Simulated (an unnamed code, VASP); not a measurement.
# SrB6 in two plane-wave programs, part 3 of 3

Wanted: the spread between two codes on one cell, functional and k mesh.

VASP 6.6.1 and the unnamed code.

So far. Step 7 (VASP: band structure, r2SCAN): The run ends at a pressure of 1.37 GPa, with forces up to 0.90 eV/Å. Step 10 (VASP: band structure, LDA, spin-orbit coupling): The run ends at a pressure of -4.50 GPa, with forces up to 0.73 eV/Å.

The database entry behind the starting cell differs from later determinations by our own check (about 0.2 % short, old inner coordinate), so it need not match the best structure at ambient conditions.

**11. The unnamed code: band structure, LDA, spin-orbit coupling**

Level of this step: the unnamed code beside VASP: Kohn-Sham DFT, plane waves, LDA, spin-orbit coupling (unnamed code).

The same cell, functional (in two slightly different forms), mesh and smearing now go to the unnamed code, which takes its cutoff from its data sets.

input.yaml

```yaml
crystal:
  lattice:
    - [4.19, 0.0, 0.0]
    - [0.0, 4.19, 0.0]
    - [0.0, 0.0, 4.19]
  atoms:
    - { symbol: Sr, position: [0.0, 0.0, 0.0] }
    - { symbol: B, position: [0.5, 0.793, 0.5] }
    - { symbol: B, position: [0.5, 0.207, 0.5] }
    - { symbol: B, position: [0.793, 0.5, 0.5] }
    - { symbol: B, position: [0.207, 0.5, 0.5] }
    - { symbol: B, position: [0.5, 0.5, 0.793] }
    - { symbol: B, position: [0.5, 0.5, 0.207] }
hamiltonian:
  xc: lda
  pseudopotentials: { kind: paw_fr }
magnetization:
  noncollinear: true
  spin_orbit: true
kpoints:
  mp_grid: { grid: [4, 4, 4] }
  band_path:
    path:
      - [0.0, 0.0, 0.0]
      - [0.0, 0.07143, 0.0]
      - [0.0, 0.21429, 0.0]
      - [0.0, 0.28571, 0.0]
      - [0.0, 0.42857, 0.0]
      - [0.0, 0.5, 0.0]
      - [0.07143, 0.5, 0.0]
      - [0.21429, 0.5, 0.0]
      - [0.28571, 0.5, 0.0]
      - [0.42857, 0.5, 0.0]
      - [0.5, 0.5, 0.0]
      - [0.42857, 0.42857, 0.0]
      - [0.28571, 0.28571, 0.0]
      - [0.14286, 0.14286, 0.0]
      - [0.07143, 0.07143, 0.0]
      - [0.0, 0.0, 0.0]
      - [0.07143, 0.07143, 0.07143]
      - [0.21429, 0.21429, 0.21429]
      - [0.35714, 0.35714, 0.35714]
      - [0.42857, 0.42857, 0.42857]
      - [0.5, 0.5, 0.5]
      - [0.35714, 0.5, 0.35714]
      - [0.28571, 0.5, 0.28571]
      - [0.14286, 0.5, 0.14286]
      - [0.07143, 0.5, 0.07143]
      - [0.5, 0.5, 0.0]
      - [0.5, 0.5, 0.14286]
      - [0.5, 0.5, 0.21429]
      - [0.5, 0.5, 0.35714]
      - [0.5, 0.5, 0.5]
    npoints: 1
scf:
  occupations: { method: gaussian, width: 0.03 }
  n_extra_bands: 18
output:
  forces: true
  stress: true
  eigenvalues: true
```

Run with:

```
dft run input.yaml --threads 4 --pin off --max-ram 9216MiB --backend cpu --events-out ev --progress --plain --runs-dir out
```

Numbers of over 12 decimals in the logs are rounded to 6 here.

Output:

```text
[...]
non-collinear run that drives no moment, with spin-orbit: no starting moment large enough to seed its density (crystal.atoms[].spin), no starting occupations that ask for one, no magnetisation constraint and no magnetic field, so the semilocal B_xc is pinned to zero
Crystal: 7 atoms, lattice volume = 73.560 Å³
Basis set: ecut = 420 eV, 1419 PW (Γ)
[...]
k-point 1: bands = [... 24 lower, 7.1668, 7.1668, 8.3156, 8.3156, 9.5821, 9.5821, 12.4150, 12.4150, ... 14 higher]
  k-point 2: bands = [... 24 lower, 7.0466, 7.0466, 8.4998, 8.4998, 8.5620, 8.5620, 12.2268, 12.2268, ... 14 higher]
  k-point 9: bands = [... 24 lower, 7.6337, 7.6337, 7.6363, 7.6363, 13.6268, 13.6268, 13.9415, 13.9415, ... 14 higher]
[key lines of the parts left out:]
SCF converged after 7 iterations
Magnetization: |M| = 0.0000 μB,  M = (+0.0000, +0.0000, +0.0000) μB
Free energy (F): -4346.664178 eV
Fermi energy:    8.530939 eV
P = ⅓ Tr σ = -4.6708 GPa (-46.708 kbar)
```

It took 7.5 s on 4 threads of Arm Neoverse V1, shared host; peak memory 0.54 GiB; 29 s of CPU time.

**12. Comparison**

What differs besides the data sets and the points named for the pairs above, as far as they apply: spin-orbit coupling enters by fully relativistic files in the unnamed code and inside the spheres in VASP. Total energies have different zeros and are not compared.

Both answers:

| quantity | unnamed code | VASP | difference |
| --- | --- | --- | --- |
| pressure (GPa) | -4.67 | -4.50 | -0.17 |
| gap over the path points (eV) | 0.062 | 0.047 | +0.015 |

Forces (eV/Å; atoms numbered as in POSCAR):

| atom | unnamed code x, y, z | VASP x, y, z |
| --- | --- | --- |
| Sr1 | 0.000, 0.000, 0.000 | 0.000, 0.000, 0.000 |
| B2 | 0.000, 0.693, 0.000 | 0.000, 0.733, 0.000 |
| B3 | 0.000, -0.693, 0.000 | 0.000, -0.733, 0.000 |
| B4 | 0.693, 0.000, 0.000 | 0.733, 0.000, 0.000 |
| B5 | -0.693, 0.000, 0.000 | -0.733, 0.000, 0.000 |
| B6 | 0.000, 0.000, 0.693 | 0.000, 0.000, 0.733 |
| B7 | 0.000, 0.000, -0.693 | 0.000, 0.000, -0.733 |

Levels at points of the path, from each program's valence-band top (eV; 8 filled, then empty):

| k (reciprocal lattice) | unnamed code | VASP |
| --- | --- | --- |
| 0.000 0.000 0.000 | -4.81 -4.81 -0.35 -0.35 -0.35 -0.35 -0.34 -0.34 3.06 3.06 3.06 3.06 3.06 3.06 | -4.82 -4.82 -0.36 -0.36 -0.36 -0.36 -0.35 -0.35 3.08 3.08 3.08 3.08 3.08 3.08 |
| 0.000 0.071 0.000 | -4.57 -4.57 -0.48 -0.48 -0.47 -0.47 -0.33 -0.33 2.64 2.64 3.22 3.22 3.22 3.22 | -4.58 -4.58 -0.49 -0.49 -0.48 -0.48 -0.34 -0.34 2.65 2.65 3.23 3.23 3.23 3.23 |
| 0.000 0.214 0.000 | -3.33 -3.33 -1.17 -1.17 -1.15 -1.15 -0.22 -0.22 1.36 1.36 3.86 3.86 3.86 3.86 | -3.33 -3.33 -1.17 -1.17 -1.16 -1.16 -0.23 -0.23 1.36 1.36 3.86 3.86 3.87 3.87 |
| 0.000 0.286 0.000 | -2.64 -2.64 -1.52 -1.52 -1.50 -1.50 -0.14 -0.14 0.83 0.83 3.92 3.92 3.93 3.93 | -2.64 -2.64 -1.52 -1.52 -1.50 -1.50 -0.15 -0.15 0.82 0.82 3.92 3.92 3.92 3.92 |
| 0.000 0.429 0.000 | -1.97 -1.97 -1.94 -1.94 -1.61 -1.61 -0.02 -0.02 0.15 0.15 3.76 3.76 3.77 3.77 | -1.97 -1.97 -1.95 -1.95 -1.61 -1.61 -0.02 -0.02 0.14 0.14 3.75 3.75 3.76 3.76 |
| 0.000 0.500 0.000 | -2.03 -2.03 -2.00 -2.00 -1.45 -1.45 0.00 0.00 0.06 0.06 3.73 3.73 3.74 3.74 | -2.03 -2.03 -2.01 -2.01 -1.46 -1.46 0.00 0.00 0.05 0.05 3.71 3.71 3.72 3.72 |
| 0.071 0.500 0.000 | -2.23 -2.23 -2.05 -2.05 -1.43 -1.43 -0.18 -0.18 0.25 0.25 3.71 3.71 3.96 3.96 | -2.23 -2.23 -2.05 -2.05 -1.43 -1.43 -0.18 -0.18 0.24 0.24 3.70 3.70 3.95 3.95 |
| 0.214 0.500 0.000 | -3.04 -3.04 -2.25 -2.25 -1.33 -1.33 -1.17 -1.17 1.28 1.28 3.61 3.61 5.29 5.29 | -3.04 -3.04 -2.25 -2.25 -1.33 -1.33 -1.17 -1.17 1.27 1.27 3.61 3.61 5.28 5.28 |
| 0.286 0.500 0.000 | -2.37 -2.37 -2.37 -2.37 -1.69 -1.69 -1.27 -1.27 1.93 1.93 3.57 3.57 5.74 5.74 | -2.38 -2.38 -2.37 -2.37 -1.70 -1.70 -1.27 -1.27 1.92 1.92 3.57 3.57 5.72 5.72 |
| 0.429 0.500 0.000 | -2.54 -2.54 -2.45 -2.45 -1.34 -1.34 -1.19 -1.19 3.23 3.23 3.54 3.54 5.42 5.42 | -2.55 -2.55 -2.46 -2.46 -1.34 -1.34 -1.19 -1.19 3.24 3.24 3.56 3.56 5.39 5.39 |

The forces differ by 21 meV/Å r.m.s., which is 5.4 % of the r.m.s. force of 0.39 eV/Å (both taken over all components). Among the levels compared (up to four filled and three empty ones at each point), filled levels agree within 10 meV and empty ones within 32 meV. The unnamed code's pressure holds a Pulay correction of 0.26 GPa; VASP's holds none.

**13. Further runs**

The difference is large enough to ask for its cause, so further runs change the set-up of one program at a time, as the table lists.

| run | r.m.s. force difference (% of the r.m.s. force) |
| --- | --- |
| as above | 5.4 |
| cores kept as stored, as VASP does, whose cores stay as stored | 2.7 |
| unnamed code's larger PAW set (cutoff 760 eV) | 5.8 |

Wall times of the further runs, in the table's order: the unnamed code 8 s and the unnamed code 14 s, on 4 threads of Arm Neoverse V1, shared host.

**14. Results**

```
r.m.s. force difference (band structure, LDA)                      : 3.8 % of the r.m.s. force
r.m.s. force difference (band structure, r2SCAN)                   : 4.4 % of the r.m.s. force
r.m.s. force difference (band structure, LDA, spin-orbit coupling) : 5.4 % of the r.m.s. force
```

The r.m.s. force difference is 5.4 % of the r.m.s. force (band structure, LDA, spin-orbit coupling), beyond the 3 % picked in this series as the mark of a large difference. For band structure, LDA: with cores kept as stored, as VASP does, whose cores stay as stored the r.m.s. force difference shrinks in size, from 3.8 to 1.3 % of the r.m.s. force. For band structure, r2SCAN: with norm-conserving potentials (cutoff 1160 eV) the r.m.s. force difference shrinks in size, from 4.4 to 0.94 % of the r.m.s. force. For band structure, LDA, spin-orbit coupling: cores kept as stored, as VASP does, whose cores stay as stored cuts the r.m.s. force difference from 5.4 to 2.7 % of the r.m.s. force; whether that points to the cause isn't shown, since only the unnamed code's side was varied. 2 further runs on this material are not shown. How closely two codes agree says nothing of how well the functional describes the real material.

[Lines on the potential files, build, host, timing and source positions are cut from VASP's logs without a mark.]

[Logs are printed without paths, hosts, clocks, repeated set-up lines and the standing remarks that a program may print on its own settings, such as how far it seeks lower states.]

[Hosts, paths, dates, database ids (printed as entryN), source tags and the programs' standing remarks are cut or masked in the printed files.]
